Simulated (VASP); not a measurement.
# Zr2Cd in VASP: a series of runs

The runs below take Zr2Cd through single point, with PBEsol.

Program: VASP 6.6.1. These are calculated values, not measurements. Logs are shortened: lines on timing, memory, paths and dates and some standing lists are left out, and cuts for length are marked.

### 1 The cell of the first run

The typed cell holds 3 atoms: a = 7.075 Å, b = 7.074 Å, c = 2.914 Å, α = 78.12°, β = 78.11°, γ = 23.77°.

### 2 Single point, PBEsol

The input, INCAR:

```
PREC     = Accurate       # precision mode
ENCUT    = 520            # plane-wave cutoff, eV
EDIFF    = 1E-6           # SCF threshold, eV
ISMEAR   = 0              # smearing method
SIGMA    = 0.1            # smearing width, eV
LREAL    = F              # projectors in reciprocal space
LASPH    = T              # aspherical terms in the spheres
NELM     = 60             # most SCF steps
ALGO     = Fast           # electronic algorithm
ISIF     = 2              # what is computed and relaxed
LWAVE    = F              # write WAVECAR
LCHARG   = F              # write CHGCAR
GGA      = PS             # functional
NBANDS   = 25             # bands
```

The input, KPOINTS:

```
Automatic mesh
0
Gamma
  14 14 14
```

The input, POSCAR:

```
Zr2Cd
1.0
    0.0000000000      2.0604958556      6.7678327466
    2.0603144964      0.0000000000      6.7678327466
    2.0603144964      2.0604958556      0.0000000000
Zr Cd
2 1
Direct
    0.1664594828      0.1664594828      0.8335405172
    0.8335405172      0.8335405172      0.1664594828
    0.5000000000      0.5000000000      0.5000000000
```

Potentials or basis: VASP PAW PBE potentials, release 64 (Zr_sv, Cd).

On the command line:

```sh
$ cat potpaw_PBE.64/Zr_sv/POTCAR potpaw_PBE.64/Cd/POTCAR > POTCAR
$ mpirun -np 1 vasp_std > vasp.out
```

OUTCAR:

```text
PREC = Accurate
   ENCUT = 520
   EDIFF = 1E-6
   ISMEAR = 0
   LREAL = F
   LASPH = T
   NELM = 60
   ISIF = 2
   GGA = PS

 ion  position               nearest neighbor table
   1  0.166  0.166  0.834-   3 3.05   3 3.05   3 3.05   3 3.05   2 3.06   2 3.06   2 3.06   2 3.06

   2  0.834  0.834  0.166-   3 3.05   3 3.05   3 3.05   3 3.05   1 3.06   1 3.06   1 3.06   1 3.06

   3  0.500  0.500  0.500-   1 3.05   1 3.05   2 3.05   2 3.05   2 3.05   1 3.05   1 3.05   2 3.05

  LATTYP: Found a face centered orthorhombic cell.
 ALAT       =     4.1206289928
 B/A-ratio  =     1.0000880250
 C/A-ratio  =     3.2848542096

  Lattice vectors:

 A1 = (   0.0000000000,   2.0604958556,   6.7678327466)
 A2 = (   2.0603144964,   0.0000000000,   6.7678327466)
 A3 = (   2.0603144964,   2.0604958556,   0.0000000000)

Analysis of symmetry for initial positions (statically):
=====================================================================
 Subroutine PRICEL returns:
 Original cell was already a primitive cell.

 Routine SETGRP: Setting up the symmetry group for a
 face centered orthorhombic supercell.

 Subroutine GETGRP returns: Found  8 space group operations
 (whereof  8 operations were pure point group operations)
 out of a pool of  8 trial point group operations.

The static configuration has the point symmetry D_2h.

Analysis of symmetry for dynamics (positions and initial velocities):
=====================================================================
 Subroutine PRICEL returns:
 Original cell was already a primitive cell.

 Routine SETGRP: Setting up the symmetry group for a
 face centered orthorhombic supercell.

 Subroutine GETGRP returns: Found  8 space group operations
 (whereof  8 operations were pure point group operations)
 out of a pool of  8 trial point group operations.

The dynamic configuration has the point symmetry D_2h.

 Subroutine INISYM returns: Found  8 space group operations
 (whereof  8 operations are pure point group operations),
 and found     1 'primitive' translations

----------------------------------------------------------------------------------------

                                     Primitive cell

  volume of cell :      57.4625

  direct lattice vectors                    reciprocal lattice vectors
     0.000000000  2.060495856  6.767832747    -0.242681397  0.242660037  0.073878894
     2.060314496  0.000000000  6.767832747     0.242681397 -0.242660037  0.073878894
[... 87 lines left out ...]
   EDIFF  = 0.1E-05   stopping-criterion for ELM
   LREAL  =      F    real-space projection
   EDIFFG = 0.1E-04   stopping-criterion for IOM
   NSW    =      0    number of steps for IOM
   IBRION =     -1    ionic relax: 0-MD 1-quasi-New 2-CG
   NFREE  =      0    steps in history (QN), initial steepest desc. (CG)
   ISIF   =      2    stress and relaxation
   ISYM   =      2    0-nonsym 1-usesym 2-fastsym
   POTIM  = 0.5000    time-step for ionic-motion
   TEBEG  =    0.0;   TEEND  =   0.0 temperature during run
   PSTRESS=    0.0 pullay stress
   NELECT =      36.0000    total number of electrons
   NUPDOWN=      -1.0000    fix difference up-down
   EMIN   =  10.00;   EMAX   =-10.00  energy-range for DOS
   EFERMI =   0.00;   METHOD = LEGACY
   ISMEAR =     0;   SIGMA  =   0.10  broadening in eV -4-tet -1-fermi 0-gaus
   EFERMI_NEDOS =   21; number of points for ismear=-14 and -15
   IALGO  =     68    algorithm
   IMIX   =      4    mixing-type and parameters
     AMIX     =   0.40;   BMIX     =  1.00
     AMIX_MAG =   1.60;   BMIX_MAG =  1.00
  volume/ion in A,a.u.               =      19.15       129.26
  Fermi-wavevector in a.u.,A,eV,Ry     =   1.400815  2.647156 26.698467  1.962282
  Thomas-Fermi vector in A             =   2.523738
   LORBIT       =      0    0 simple, 1 ext, 2 COOP (PROOUT), +10 PAW based schemes
   GGA     = PS    functional components
   LHFCALC =     F    Hartree Fock is set to
   AEXX    =    0.0000 exact exchange contribution
   IVDW    =     0    specifies the selected vdW correction
   LEPSILON=     F    determine dielectric tensor
   LRPA    =     F    only Hartree local field effects (RPA)
 non-spin polarized calculation
 RMM-DIIS sequential band-by-band and
 Gauss-broadening in eV      SIGMA  =   0.10
  energy-cutoff  :      520.00
  volume of cell :       57.46
 maximum number of plane-waves:      1573
 NGX is ok and might be reduce to    54
   NGX = 27   NGY = 27   NGZ = 11

 number of electron      36.0000003 magnetization

 Free energy of the ion-electron system (eV)
  ---------------------------------------------------
  ext. energy  EPLUGINS =         0.00000000
  ---------------------------------------------------
  free energy    TOTEN  =       -19.57432515 eV

  energy without entropy =      -19.56582025  energy(sigma->0) =      -19.57007270

 E-fermi :   8.4164     XC(G=0): -12.0593

 val. band max:        8.4154193797   @ k =  -0.2857   0.0714   0.0000
 cond. band min:       8.4249377870   @ k =  -0.2143   0.2857   0.4286
 fundamental gap:      0.0095184073
 Fermi energy:         8.4163802459

 k-point     1 :       0.0000    0.0000    0.0000
  band No.  band energies     occupation
      1     -39.8679      2.00000
      2     -39.7039      2.00000
      3     -18.3412      2.00000
      4     -17.5538      2.00000
      5     -17.3952      2.00000
      6     -17.3951      2.00000
[... 661 lines left out ...]
     24      13.7665      0.00000
     25      13.9680      0.00000

 [... further k-points ...]

------------------------ aborting loop because EDIFF is reached ----------------------------------------

  FORCE on cell =-STRESS in cart. coord.  units (eV):
  Direction    XX          YY          ZZ          XY          YZ          ZX
  --------------------------------------------------------------------------------------
  -------------------------------------------------------------------------------------
  Total        4.4174753      4.4164756      4.4402223     -0.0000000      0.0000000      0.0000000
  in kB      123.1685509    123.1406782    123.8027851     -0.0000000      0.0000000      0.0000000
  external PRESSURE =     123.3706714 kB  Pullay stress =       0.0000000 kB

 VOLUME and BASIS-vectors are now :
 -----------------------------------------------------------------------------
  energy-cutoff  :      520.00
  volume of cell :       57.46
      direct lattice vectors                 reciprocal lattice vectors
     0.000000000  2.060495856  6.767832747    -0.242681397  0.242660037  0.073878894
     2.060314496  0.000000000  6.767832747     0.242681397 -0.242660037  0.073878894
     2.060314496  2.060495856  0.000000000     0.242681397  0.242660037 -0.073878894

 POSITION                                       TOTAL-FORCE (eV/Angst)
 -----------------------------------------------------------------------------------
      2.06031      2.06050      2.25314         0.000000     -0.000000      0.025773
      2.06031      2.06050     11.28253         0.000000     -0.000000     -0.025773
      2.06031      2.06050      6.76783         0.000000      0.000000      0.000000
 -----------------------------------------------------------------------------------
    total drift:                                0.000000      0.000000      0.000000

  FREE ENERGIE OF THE ION-ELECTRON SYSTEM (eV)
  ---------------------------------------------------
  free  energy   TOTEN  =       -19.5743251453 eV

  energy  without entropy=      -19.5658202500  energy(sigma->0) =      -19.57007270
```

OSZICAR:

```text
N       E                     dE             d eps       ncg     rms          rms(c)
DAV:   1     0.345755874493E+03    0.34576E+03   -0.19721E+04 21400   0.148E+03
DAV:   2     0.148010130304E+01   -0.34428E+03   -0.33544E+03 24547   0.431E+02
DAV:   3    -0.205385079204E+02   -0.22019E+02   -0.21729E+02 38395   0.888E+01
[... 15 lines left out ...]
RMM:  19    -0.195743171717E+02   -0.55493E-05   -0.45076E-05 25047   0.231E-02    0.147E-02
RMM:  20    -0.195743207607E+02   -0.35890E-05   -0.29253E-05 21950   0.185E-02    0.157E-02
RMM:  21    -0.195743230296E+02   -0.22689E-05   -0.18591E-05 20759   0.155E-02    0.157E-02
RMM:  22    -0.195743242371E+02   -0.12076E-05   -0.12418E-05 21963   0.134E-02    0.154E-02
RMM:  23    -0.195743251453E+02   -0.90812E-06   -0.82958E-06 19676   0.112E-02
   1 F= -.19574325E+02 E0= -.19570073E+02  d E =-.850490E-02
```

stdout:

```text
POSCAR found type information on POSCAR ZrCd
 POSCAR found :  2 types and       3 ions
 scaLAPACK will be used
 -----------------------------------------------------------------------------
|                                                                             |
|                                                                             |
[... 48 lines left out ...]
WARNING in EDDRMM: call to ZHEGV failed, returncode =   6  3      8
WARNING in EDDRMM: call to ZHEGV failed, returncode =   6  3     13
WARNING in EDDRMM: call to ZHEGV failed, returncode =   8  4      4
WARNING in EDDRMM: call to ZHEGV failed, returncode =   8  4     10
WARNING in EDDRMM: call to ZHEGV failed, returncode =   6  3     16
WARNING in EDDRMM: call to ZHEGV failed, returncode =   8  4      5
WARNING in EDDRMM: call to ZHEGV failed, returncode =   6  3     23
WARNING in EDDRMM: call to ZHEGV failed, returncode =   6  3     15
```

Wall time 19 min (1 thread of Intel Xeon 6975P-C (Granite Rapids), shared host); peak memory 0.69 GiB.

What came out:

* Free energy: -19.5743 eV
* Pressure: 12.3 GPa
* Largest force: 0.026 eV/Å
* Band gap on the k mesh: zero (bands 18 and 19 overlap by 0.78 eV)

Forces in eV/Å, atoms in the order of the input:
```
Zr   0.000  0.000  0.026
Zr   0.000  0.000 -0.026
Cd   0.000  0.000  0.000
```

Levels at points of the mesh, in eV from the Fermi level:
| k point | band 16 | band 17 | band 18 | band 19 | band 20 | band 21 |
| --- | --- | --- | --- | --- | --- | --- |
| (0.00, 0.00, 0.00) | -2.51 | -2.02 | -0.52 | -0.29 | 1.92 | 2.69 |
| (0.50, 0.00, 0.00) | -1.67 | -1.33 | -0.37 | 0.26 | 0.84 | 2.22 |
| (0.50, 0.50, 0.00) | -2.52 | -1.97 | -0.59 | 1.22 | 1.93 | 2.38 |
| (0.50, 0.00, 0.50) | -2.19 | -1.20 | -0.49 | 2.35 | 2.52 | 2.63 |
| (0.00, 0.50, 0.50) | -2.19 | -1.20 | -0.49 | 2.35 | 2.52 | 2.63 |

Caveat: the cell stands under pressure; the PAW data sets were made with another functional, which shifts forces and pressure a little.

### 3 Single point, PBEsol

This run uses another cell than the first one, of 13.97 Å³/atom.

The input, INCAR:

```
  ALGO = Fast
  EDIFF = 1E-7
  ENCUT = 520
  GGA = PS
  ISIF = 2
  ISMEAR = 0
  LASPH = T
  LCHARG = T
  LELF = T
  LREAL = F
  LVHAR = T
  LWAVE = F
  NBANDS = 25
  NELM = 60
  PREC = Accurate
  SIGMA = 0.1
```

The input, KPOINTS:

```
k-points
0
Gamma
  16 16 16
```

The input, POSCAR:

```
Zr2Cd
1.0
    0.0000000000      1.8226795469      6.3064089899
    1.8226285481      0.0000000000      6.3064089899
    1.8226285481      1.8226795469      0.0000000000
Zr Cd
2 1
Direct
    0.1656437589      0.1656437589      0.8343562411
    0.8343562411      0.8343562411      0.1656437589
    0.5000000000      0.5000000000      0.5000000000
```

Potentials or basis: VASP PAW PBE potentials, release 64 (Zr_sv, Cd).

On the command line:

```sh
$ cat potpaw_PBE.64/Zr_sv/POTCAR potpaw_PBE.64/Cd/POTCAR > POTCAR
$ mpirun -np 1 vasp_std > vasp.out
```

It took 29 min on 1 thread of Intel Xeon 6975P-C (Granite Rapids), shared host; peak memory 0.71 GiB.

Results (log left out):

- Free energy: -15.3848 eV
- Pressure: 91.9 GPa
- Largest force: 0.076 eV/Å
- Band gap on the k mesh: zero (bands 18 and 19 overlap by 1.85 eV)

Forces on the atoms (eV/Å):
```
Zr   0.000  0.000  0.076
Zr   0.000  0.000 -0.076
Cd   0.000  0.000  0.000
```

Stress tensor (GPa, compression positive):
```
91.93  0.00  0.00
 0.00 91.93  0.00
 0.00  0.00 91.75
```

Levels at points of the mesh, in eV from the Fermi level:
```csv
k point,band 14,band 15,band 16,band 17,band 18,band 19,band 20,band 21,band 22,band 23
"(0.00, 0.00, 0.00)",-8.97,-4.30,-3.39,-1.95,-1.60,-1.11,1.97,3.58,3.58,6.09
"(0.50, 0.00, 0.00)",-4.46,-4.04,-2.81,-1.08,-0.98,0.37,2.16,2.78,2.97,6.23
"(0.50, 0.50, 0.00)",-8.50,-5.08,-3.55,-3.29,-1.74,0.48,2.90,3.09,3.09,7.20
"(0.50, 0.00, 0.50)",-5.15,-4.47,-3.64,-2.09,-1.03,3.15,3.26,3.46,3.81,6.99
"(0.00, 0.50, 0.50)",-5.15,-4.47,-3.64,-2.09,-1.03,3.15,3.26,3.46,3.81,6.99
```

Caveat: the cell stands under pressure; the PAW data sets were made with another functional, which shifts forces and pressure a little.

The gap in the log of VASP goes by the Fermi energy; the results here count the filled bands.